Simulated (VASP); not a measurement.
# CoC23 (a cell with a defect) in VASP: notebook

The runs below take CoC23 (a cell with a defect) through single point, relaxation of the atoms, with PBEsol+U.

All numbers are computed with VASP 6.6.1; they aren't measurements. Logs are shortened: lines on timing, memory, paths and dates and some standing lists are left out, and cuts for length are marked.

### 1 The structure

The cell holds a defect, 24 atoms: a = 7.566 Å, b = 5.044 Å, c = 5.044 Å, α = 60.00°, β = 60.00°, γ = 60.00°.

### 2 Single point, PBEsol+U, collinear spin, ferromagnetic start

INCAR reads:

```
  PREC = Accurate
  ENCUT = 450
  EDIFF = 1E-5
  ISMEAR = 0
  SIGMA = 0.03
  LREAL = Auto
  LASPH = T
  NELM = 120
  ALGO = All
  ISIF = 2
  LWAVE = F
  LCHARG = F
  ISPIN = 2
  MAGMOM = 5 0 0 0 0 0 0 0 0 0 0 0 0 0 0 0 0 0 0 0 0 0 0 0
  LORBIT = 11
  LMAXMIX = 4
  LDAU = T
  LDAUTYPE = 2
  LDAUL = 2 -1
  LDAUU = 4 0
  LDAUJ = 0 0
  LDAUPRINT = 1
  GGA = PS
  ISYM = 0
  KPAR = 4
```

KPOINTS reads:

```
Automatic mesh
0
Gamma
  3 4 4
```

POSCAR reads:

```
CoC23
1.0
    0.0000000000      5.3503200000      5.3503200000
    3.5668800000      0.0000000000      3.5668800000
    3.5668800000      3.5668800000      0.0000000000
Co C
1 23
Direct
    0.0000000000      0.0000000000      0.0000000000
    0.0000000000      0.0000000000      0.5000000000
    0.0000000000      0.5000000000      0.0000000000
    0.0000000000      0.5000000000      0.5000000000
    0.3333330000      0.0000000000      0.0000000000
    0.3333330000      0.0000000000      0.5000000000
    0.3333330000      0.5000000000      0.0000000000
    0.3333330000      0.5000000000      0.5000000000
    0.6666670000      0.0000000000      0.0000000000
    0.6666670000      0.0000000000      0.5000000000
    0.6666670000      0.5000000000      0.0000000000
    0.6666670000      0.5000000000      0.5000000000
    0.0833333333      0.1250000000      0.1250000000
    0.0833333333      0.1250000000      0.6250000000
    0.0833333333      0.6250000000      0.1250000000
    0.0833333333      0.6250000000      0.6250000000
    0.4166663333      0.1250000000      0.1250000000
    0.4166663333      0.1250000000      0.6250000000
    0.4166663333      0.6250000000      0.1250000000
    0.4166663333      0.6250000000      0.6250000000
    0.7500003333      0.1250000000      0.1250000000
    0.7500003333      0.1250000000      0.6250000000
    0.7500003333      0.6250000000      0.1250000000
    0.7500003333      0.6250000000      0.6250000000
```

Potentials or basis: VASP PAW PBE potentials, release 64 (Co, C).

Started as:

```console
$ cat potpaw_PBE.64/Co/POTCAR potpaw_PBE.64/C/POTCAR > POTCAR
$ mpirun -np 4 vasp_std > vasp.out
```

OUTCAR:

```text
PREC = Accurate
   ENCUT = 450
   EDIFF = 1E-5
   ISMEAR = 0
   LREAL = Auto
   LASPH = T
   NELM = 120
   ISIF = 2
   ISPIN = 2
   LORBIT = 11
   GGA = PS
   ISYM = 0

 ion  position               nearest neighbor table
   1  0.000  0.000  0.000-  21 1.54  13 1.54  15 1.54  14 1.54   5 2.52   9 2.52  10 2.52  11 2.52
                             6 2.52   7 2.52   2 2.52   4 2.52   2 2.52   3 2.52   4 2.52   3 2.52
   2  0.000  0.000  0.500-  22 1.54  14 1.54  16 1.54  13 1.54   1 2.52   1 2.52
   3  0.000  0.500  0.000-  23 1.54  15 1.54  16 1.54  13 1.54   1 2.52   1 2.52
   4  0.000  0.500  0.500-  24 1.54  16 1.54  14 1.54  15 1.54   1 2.52   1 2.52
   5  0.333  0.000  0.000-  13 1.54  17 1.54  18 1.54  19 1.54   1 2.52
   6  0.333  0.000  0.500-  14 1.54  18 1.54  17 1.54  20 1.54   1 2.52
   7  0.333  0.500  0.000-  15 1.54  19 1.54  17 1.54  20 1.54   1 2.52
   8  0.333  0.500  0.500-  16 1.54  20 1.54  19 1.54  18 1.54
   9  0.667  0.000  0.000-  21 1.54  22 1.54  23 1.54  17 1.54   1 2.52
  10  0.667  0.000  0.500-  22 1.54  21 1.54  24 1.54  18 1.54   1 2.52
  11  0.667  0.500  0.000-  23 1.54  21 1.54  24 1.54  19 1.54   1 2.52
  12  0.667  0.500  0.500-  24 1.54  23 1.54  22 1.54  20 1.54
  13  0.083  0.125  0.125-   5 1.54   1 1.54   3 1.54   2 1.54
  14  0.083  0.125  0.625-   6 1.54   2 1.54   4 1.54   1 1.54
  15  0.083  0.625  0.125-   7 1.54   3 1.54   4 1.54   1 1.54
  16  0.083  0.625  0.625-   8 1.54   4 1.54   2 1.54   3 1.54
  17  0.417  0.125  0.125-   5 1.54   6 1.54   7 1.54   9 1.54
  18  0.417  0.125  0.625-   6 1.54   5 1.54   8 1.54  10 1.54
  19  0.417  0.625  0.125-   7 1.54   5 1.54   8 1.54  11 1.54
  20  0.417  0.625  0.625-   8 1.54   7 1.54   6 1.54  12 1.54
  21  0.750  0.125  0.125-   1 1.54   9 1.54  10 1.54  11 1.54
  22  0.750  0.125  0.625-   2 1.54  10 1.54   9 1.54  12 1.54
  23  0.750  0.625  0.125-   3 1.54  11 1.54   9 1.54  12 1.54
  24  0.750  0.625  0.625-   4 1.54  12 1.54  11 1.54  10 1.54

IMPORTANT INFORMATION: All symmetrisations will be switched off!
NOSYMM: (Re-)initialisation of all symmetry stuff for point group C_1.

----------------------------------------------------------------------------------------

                                     Primitive cell

  volume of cell :     136.1403

  direct lattice vectors                    reciprocal lattice vectors
     0.000000000  5.350320000  5.350320000    -0.093452354  0.093452354  0.093452354
     3.566880000  0.000000000  3.566880000     0.140178531 -0.140178531  0.140178531
     3.566880000  3.566880000  0.000000000     0.140178531  0.140178531 -0.140178531

  length of vectors
     7.566495107  5.044330071  5.044330071     0.161864226  0.242796338  0.242796338

  position of ions in fractional coordinates (direct lattice)
     0.000000000  0.000000000  0.000000000
[... 221 lines left out ...]

 Free energy of the ion-electron system (eV)
  ---------------------------------------------------
  ext. energy  EPLUGINS =         0.00000000
  ---------------------------------------------------
  free energy    TOTEN  =      -216.57758428 eV

  energy without entropy =     -216.57669044  energy(sigma->0) =     -216.57713736

 E-fermi :  12.1503     XC(G=0): -13.6229

 val. band max:       12.1470606825   @ k =   0.0000   0.5000   0.2500
 cond. band min:      12.1979993452   @ k =  -0.3333  -0.2500   0.2500
 fundamental gap:      0.0509386627
 Fermi energy:        12.1502958516

 spin component 1

 k-point     1 :       0.0000    0.0000    0.0000
  band No.  band energies     occupation
      1     -11.2104      1.00000
      2      -8.3132      1.00000
      3      -8.0403      1.00000
      4      -5.6792      1.00000
      5      -5.6588      1.00000
      6      -5.5622      1.00000
[... 3113 lines left out ...]
     61      17.7676      0.00000
     62      17.9969      0.00000

 [... further k-points ...]

 [bands above 62 left out]

------------------------ aborting loop because EDIFF is reached ----------------------------------------

  FORCE on cell =-STRESS in cart. coord.  units (eV):
  Direction    XX          YY          ZZ          XY          YZ          ZX
  --------------------------------------------------------------------------------------
  -------------------------------------------------------------------------------------
  Total       22.5079644     22.2053455     22.2053131      1.0241836     -0.7283517      1.0242273
  in kB      264.8866378    261.3252453    261.3248636     12.0531806     -8.5716605     12.0536949
  external PRESSURE =     262.5122489 kB  Pullay stress =       0.0000000 kB

 VOLUME and BASIS-vectors are now :
 -----------------------------------------------------------------------------
  energy-cutoff  :      450.00
  volume of cell :      136.14
      direct lattice vectors                 reciprocal lattice vectors
     0.000000000  5.350320000  5.350320000    -0.093452354  0.093452354  0.093452354
     3.566880000  0.000000000  3.566880000     0.140178531 -0.140178531  0.140178531
     3.566880000  3.566880000  0.000000000     0.140178531  0.140178531 -0.140178531

 POSITION                                       TOTAL-FORCE (eV/Angst)
 -----------------------------------------------------------------------------------
      0.00000      0.00000      0.00000        -0.867715      1.073727      1.073706
      1.78344      1.78344      0.00000        -0.030141      0.030312     -0.310763
      1.78344      0.00000      1.78344        -0.030130     -0.310747      0.030318
      3.56688      1.78344      1.78344         0.361310      0.026953      0.026987
      0.00000      1.78344      1.78344        -0.341327      0.076586      0.076598
      1.78344      3.56688      1.78344        -0.117108      0.375189      0.110491
[... 16 lines left out ...]
      2.67516      4.45860      6.24204         0.044483     -0.010881     -0.041318
      4.45860      6.24204      6.24204         0.024554     -0.054255     -0.054222
 -----------------------------------------------------------------------------------
    total drift:                               -0.001869      0.001846      0.001796

  FREE ENERGIE OF THE ION-ELECTRON SYSTEM (eV)
  ---------------------------------------------------
  free  energy   TOTEN  =      -216.5775842841 eV

  energy  without entropy=     -216.5766952676  energy(sigma->0) =     -216.57713978

 total charge

# of ion       s       p       d       tot
------------------------------------------
    1        1.030   1.217   8.761  11.008
    2        0.837   1.722   0.000   2.559
    3        0.837   1.722   0.000   2.559
    4        0.837   1.723   0.000   2.560
    5        0.831   1.732   0.000   2.564
    6        0.830   1.734   0.000   2.565
[... 16 lines left out ...]
   23        0.828   1.740   0.000   2.568
   24        0.828   1.740   0.000   2.568
--------------------------------------------------
tot         20.309  41.272   8.761  70.342

 magnetization (x)

# of ion       s       p       d       tot
------------------------------------------
    1        0.001   0.026   0.036   0.064
    2        0.001   0.001   0.000   0.002
    3        0.001   0.001   0.000   0.002
    4        0.001   0.001   0.000   0.002
    5        0.000   0.000   0.000   0.000
    6       -0.000  -0.000   0.000  -0.000
[... 16 lines left out ...]
   23        0.000   0.000   0.000   0.000
   24        0.000   0.001   0.000   0.001
--------------------------------------------------
tot          0.008   0.053   0.036   0.098
```

Run time: 6.3 min. Hardware: 4 MPI ranks of Intel Xeon Platinum 8488C (Sapphire Rapids), shared host; peak memory 0.77 GiB.

What came out:

```
Free energy                                           : -216.5776 eV
Largest force                                         : 10.221 eV/Å
Band gap on the k mesh                                : none (metal or under the smearing width)
Net moment                                            : 0.12 μB per cell
Site moments                                          : Co +0.06; C +0.00, -0.00, +0.01 μB
Valence electrons inside the program's atomic spheres : Co 11.01; C 2.56, 2.57, 2.65, 2.64
```

Forces on the atoms (eV/Å):
```
Co  -0.868  1.074  1.074
C   -0.030  0.030 -0.311
C   -0.030 -0.311  0.030
C    0.361  0.027  0.027
C   -0.341  0.077  0.077
C   -0.117  0.375  0.110
C   -0.117  0.110  0.375
C    0.048 -0.065 -0.065
C   -0.310 -0.119 -0.119
C    0.154  0.255 -0.132
C    0.154 -0.132  0.255
C   -0.032  0.007  0.007
C    6.578  5.532  5.532
C   -5.627 -6.485  5.422
C   -5.627  5.422 -6.485
C   -0.040  0.049  0.049
C    0.086 -0.077 -0.077
C    0.050 -0.059  0.043
C    0.050  0.043 -0.059
C   -0.138  0.062  0.062
C    5.683 -5.709 -5.709
C    0.044 -0.041 -0.011
C    0.044 -0.011 -0.041
C    0.025 -0.054 -0.054
```

Levels at points of the mesh, in eV from the Fermi level:
Spin up:
| k point | band 48 | band 49 | band 50 | band 51 | band 52 | band 53 | band 54 | band 55 |
| --- | --- | --- | --- | --- | --- | --- | --- | --- |
| (0.00, 0.00, 0.00) | -3.15 | -2.77 | -2.74 | 1.13 | 2.05 | 2.18 | 3.05 | 3.07 |
| (0.00, 0.50, 0.00) | -3.79 | -3.28 | -2.96 | -0.65 | 0.71 | 1.37 | 3.02 | 3.23 |
| (0.00, 0.00, 0.50) | -3.79 | -3.28 | -2.96 | -0.65 | 0.71 | 1.37 | 3.02 | 3.23 |
| (0.00, 0.50, 0.50) | -3.99 | -3.55 | -2.78 | -0.53 | 0.66 | 1.35 | 2.59 | 2.93 |
Spin down:
```
           k point  band 47  band 48  band 49  band 50  band 51  band 52  band 53  band 54
(0.00, 0.00, 0.00)    -3.65    -3.15    -2.76    -2.74     1.14     2.11     2.20     3.05
(0.00, 0.50, 0.00)    -3.97    -3.78    -3.26    -2.94    -0.56     0.73     1.41     3.03
(0.00, 0.00, 0.50)    -3.97    -3.78    -3.26    -2.94    -0.56     0.73     1.41     3.03
(0.00, 0.50, 0.50)    -4.58    -3.98    -3.53    -2.76    -0.49     0.67     1.43     2.59
```

Eigenvalues of the final occupation matrices:
```tsv
site	spin	trace	eigenvalues
site 1 d	1	4.45	0.80 0.87 0.87 0.95 0.95
site 1 d	2	4.41	0.80 0.84 0.86 0.95 0.95
```

Caveat: the k mesh is coarse (spacing up to 0.38 Å⁻¹), so the values aren't converged; the cutoff is under 1.25 times the usual one of these potentials, so pressure, stress and relaxed cells hold a basis-set (Pulay) error; the PAW data sets were made with another functional, which shifts forces and pressure a little; the moment fell far below its start of 5 μB, so a state of higher moment may lie lower in energy; the U is typed as a test and isn't derived for this compound.

### 3 Single point, PBEsol+U, collinear spin, ferromagnetic start

Changes to INCAR since step 2:

```diff
@@ -8,3 +8,3 @@
   NELM = 120
-  ALGO = All
+  ALGO = Normal
   ISIF = 2
@@ -15,2 +15,3 @@
   LORBIT = 11
+  NUPDOWN = 5
   LMAXMIX = 4
@@ -23,3 +24,2 @@
   GGA = PS
-  ISYM = 0
   KPAR = 4
```

KPOINTS is that of step 2.

POSCAR is that of step 2.

Potentials or basis: VASP PAW PBE potentials, release 64 (Co, C).

Started as:

```console
$ cat potpaw_PBE.64/Co/POTCAR potpaw_PBE.64/C/POTCAR > POTCAR
$ mpirun -np 4 vasp_std > vasp.out
```

It took 5.3 min on 4 MPI ranks of Intel Xeon Platinum 8488C (Sapphire Rapids), shared host; peak memory 0.4 GiB.

It converged, with:

| Property | Result |
| --- | --- |
| Free energy | -209.8175 eV |
| Largest force | 13.868 eV/Å |
| Net moment | 5.00 μB per cell |
| Site moments | Co +2.94; C +0.08, +0.06, +0.04, +0.00, +0.05, +0.22, +0.01, +0.03, +0.17 μB |
| Valence electrons inside the program's atomic spheres | Co 10.83; C 2.55, 2.56, 2.57, 2.71, 2.70 |

Forces on the atoms (eV/Å):
```
Co   0.104 -0.117 -0.117
C   -0.040  0.033  0.078
C   -0.040  0.078  0.033
C   -0.080  0.042  0.042
C    0.122  0.163  0.163
C   -0.229 -0.013  0.229
C   -0.229  0.229 -0.013
C    0.011 -0.005 -0.005
C   -0.123 -0.262 -0.262
C    0.319  0.067 -0.314
C    0.319 -0.314  0.067
C   -0.007  0.007  0.007
C    7.946  8.037  8.037
C   -8.030 -7.920  8.033
C   -8.030  8.033 -7.920
C   -0.028  0.022  0.022
C   -0.150  0.062  0.062
C    0.079 -0.032 -0.021
C    0.079 -0.021 -0.032
C   -0.086  0.021  0.021
C    7.916 -7.931 -7.931
C    0.065 -0.063 -0.042
C    0.065 -0.042 -0.063
C    0.047 -0.072 -0.072
```

Eigenvalues of the final occupation matrices:
| site | spin | trace | eigenvalues |
| --- | --- | --- | --- |
| site 1 d | 1 | 5.24 | 0.99 0.99 1.08 1.08 1.09 |
| site 1 d | 2 | 3.01 | 0.26 0.26 0.83 0.83 0.83 |

Caveat: the k mesh is coarse (spacing up to 0.38 Å⁻¹), so the values aren't converged; the cutoff is under 1.25 times the usual one of these potentials, so pressure, stress and relaxed cells hold a basis-set (Pulay) error; the pressure on the cell as given is tens of GPa; the PAW data sets were made with another functional, which shifts forces and pressure a little; the total moment is fixed, so each spin has its own Fermi level; the U is typed as a test and isn't derived for this compound.

### 4 Single point, PBEsol+U, collinear spin, ferromagnetic start

Changes to INCAR since step 3:

```diff
@@ -13,5 +13,5 @@
   ISPIN = 2
-  MAGMOM = 5 0 0 0 0 0 0 0 0 0 0 0 0 0 0 0 0 0 0 0 0 0 0 0
+  MAGMOM = 3 0 0 0 0 0 0 0 0 0 0 0 0 0 0 0 0 0 0 0 0 0 0 0
   LORBIT = 11
-  NUPDOWN = 5
+  NUPDOWN = 3
   LMAXMIX = 4
```

KPOINTS is that of step 3.

POSCAR is that of step 3.

Potentials or basis: VASP PAW PBE potentials, release 64 (Co, C).

Started as:

```console
$ cat potpaw_PBE.64/Co/POTCAR potpaw_PBE.64/C/POTCAR > POTCAR
$ mpirun -np 4 vasp_std > vasp.out
```

OUTCAR:

```text
PREC = Accurate
   ENCUT = 450
   EDIFF = 1E-5
   ISMEAR = 0
   LREAL = Auto
   LASPH = T
   NELM = 120
   ISIF = 2
   ISPIN = 2
   LORBIT = 11
   NUPDOWN = 3
   GGA = PS

 ion  position               nearest neighbor table
   1  0.000  0.000  0.000-  21 1.54  13 1.54  15 1.54  14 1.54   5 2.52   9 2.52  10 2.52  11 2.52
                             6 2.52   7 2.52   2 2.52   4 2.52   2 2.52   3 2.52   4 2.52   3 2.52
   2  0.000  0.000  0.500-  22 1.54  14 1.54  16 1.54  13 1.54   1 2.52   1 2.52
   3  0.000  0.500  0.000-  23 1.54  15 1.54  16 1.54  13 1.54   1 2.52   1 2.52
   4  0.000  0.500  0.500-  24 1.54  16 1.54  14 1.54  15 1.54   1 2.52   1 2.52
   5  0.333  0.000  0.000-  13 1.54  17 1.54  18 1.54  19 1.54   1 2.52
[... 2564 lines left out ...]
      0.00000      1.78344      1.78344         0.123303      0.181710      0.181710
      1.78344      3.56688      1.78344        -0.260929     -0.073397      0.262286
[... 16 lines left out ...]
      2.67516      4.45860      6.24204         0.035498     -0.049866     -0.030164
      4.45860      6.24204      6.24204         0.054156     -0.044947     -0.044947
 -----------------------------------------------------------------------------------
    total drift:                               -0.000391     -0.000653     -0.000653

  FREE ENERGIE OF THE ION-ELECTRON SYSTEM (eV)
  ---------------------------------------------------
  free  energy   TOTEN  =      -213.1417634720 eV

  energy  without entropy=     -213.1388062859  energy(sigma->0) =     -213.14028488

 total charge

# of ion       s       p       d       tot
------------------------------------------
    1        1.021   1.418   8.536  10.975
    2        0.837   1.714   0.000   2.552
    3        0.837   1.714   0.000   2.552
    4        0.837   1.715   0.000   2.552
    5        0.833   1.726   0.000   2.559
    6        0.831   1.730   0.000   2.561
[... 16 lines left out ...]
   23        0.829   1.738   0.000   2.567
   24        0.829   1.738   0.000   2.567
--------------------------------------------------
tot         20.317  41.458   8.536  70.311

 magnetization (x)

# of ion       s       p       d       tot
------------------------------------------
    1        0.022   0.425   1.187   1.633
    2        0.007   0.045   0.000   0.052
    3        0.007   0.045   0.000   0.052
    4        0.007   0.043   0.000   0.050
    5        0.007   0.037   0.000   0.044
    6        0.004   0.026   0.000   0.031
[... 16 lines left out ...]
   23        0.001   0.014   0.000   0.015
   24        0.001   0.013   0.000   0.014
--------------------------------------------------
tot          0.152   1.234   1.187   2.572
```

OSZICAR:

```text
N       E                     dE             d eps       ncg     rms          rms(c)
DAV:   1     0.605130201994E+03    0.60513E+03   -0.45362E+04  4428   0.142E+03
[... 15 lines left out ...]
DAV:  17    -0.213145771601E+03    0.12056E-01   -0.88969E-02  6576   0.247E+00    0.355E-01
DAV:  18    -0.213142257339E+03    0.35143E-02   -0.43989E-02  6664   0.105E+00    0.338E-01
DAV:  19    -0.213141848790E+03    0.40855E-03   -0.33877E-03  6768   0.868E-01    0.147E-01
DAV:  20    -0.213141769431E+03    0.79358E-04   -0.13055E-03  6920   0.422E-01    0.496E-02
DAV:  21    -0.213141803099E+03   -0.33668E-04   -0.99077E-04  6488   0.135E-01    0.414E-02
DAV:  22    -0.213141764770E+03    0.38329E-04   -0.38556E-04  5672   0.106E-01    0.258E-02
DAV:  23    -0.213141763472E+03    0.12980E-05   -0.24060E-05  3560   0.426E-02
   1 F= -.21314176E+03 E0= -.21314028E+03  d E =-.295719E-02  mag=     3.0000
```

Run time: 6.8 min. Hardware: 4 MPI ranks of Intel Xeon Platinum 8488C (Sapphire Rapids), shared host; peak memory 0.4 GiB.

Results:

```yaml
Free_energy: -213.1418 eV
Largest_force: 11.851 eV/Å
Net_moment: 3.00 μB per cell
Site_moments: Co +1.63; C +0.05, +0.04, +0.03, +0.01, +0.10, +0.02, +0.12 μB
Valence_electrons_inside_the_program's_atomic_spheres: Co 10.97; C 2.55, 2.56, 2.57, 2.66, 2.68
```

Forces in eV/Å, atoms in the order of the input:
```
Co   0.218 -0.207 -0.207
C    0.025  0.003 -0.490
C    0.025 -0.490  0.003
C    0.413 -0.017 -0.017
C    0.123  0.182  0.182
C   -0.261 -0.073  0.262
C   -0.261  0.262 -0.073
C    0.052 -0.049 -0.049
C   -0.081 -0.160 -0.160
C    0.300 -0.004 -0.286
C    0.300 -0.286 -0.004
C    0.009 -0.016 -0.016
C    5.910  6.718  6.718
C   -6.764 -5.987  6.856
C   -6.764  6.856 -5.987
C   -0.059  0.058  0.058
C   -0.161  0.117  0.117
C    0.068  0.012 -0.004
C    0.068 -0.004  0.012
C   -0.120  0.056  0.056
C    6.835 -6.846 -6.846
C    0.035 -0.030 -0.050
C    0.035 -0.050 -0.030
C    0.054 -0.045 -0.045
```

Eigenvalues of the final occupation matrices:
```
    site  spin  trace               eigenvalues
site 1 d     1   4.91  0.97 0.97 0.98 0.98 1.01
site 1 d     2   3.72  0.67 0.68 0.79 0.79 0.79
```

Caveat: the k mesh is coarse (spacing up to 0.38 Å⁻¹), so the values aren't converged; the cutoff is under 1.25 times the usual one of these potentials, so pressure, stress and relaxed cells hold a basis-set (Pulay) error; the pressure on the cell as given is tens of GPa; the PAW data sets were made with another functional, which shifts forces and pressure a little; the total moment is fixed, so each spin has its own Fermi level; the U is typed as a test and isn't derived for this compound.

(Part 1 of 2 ends here.)
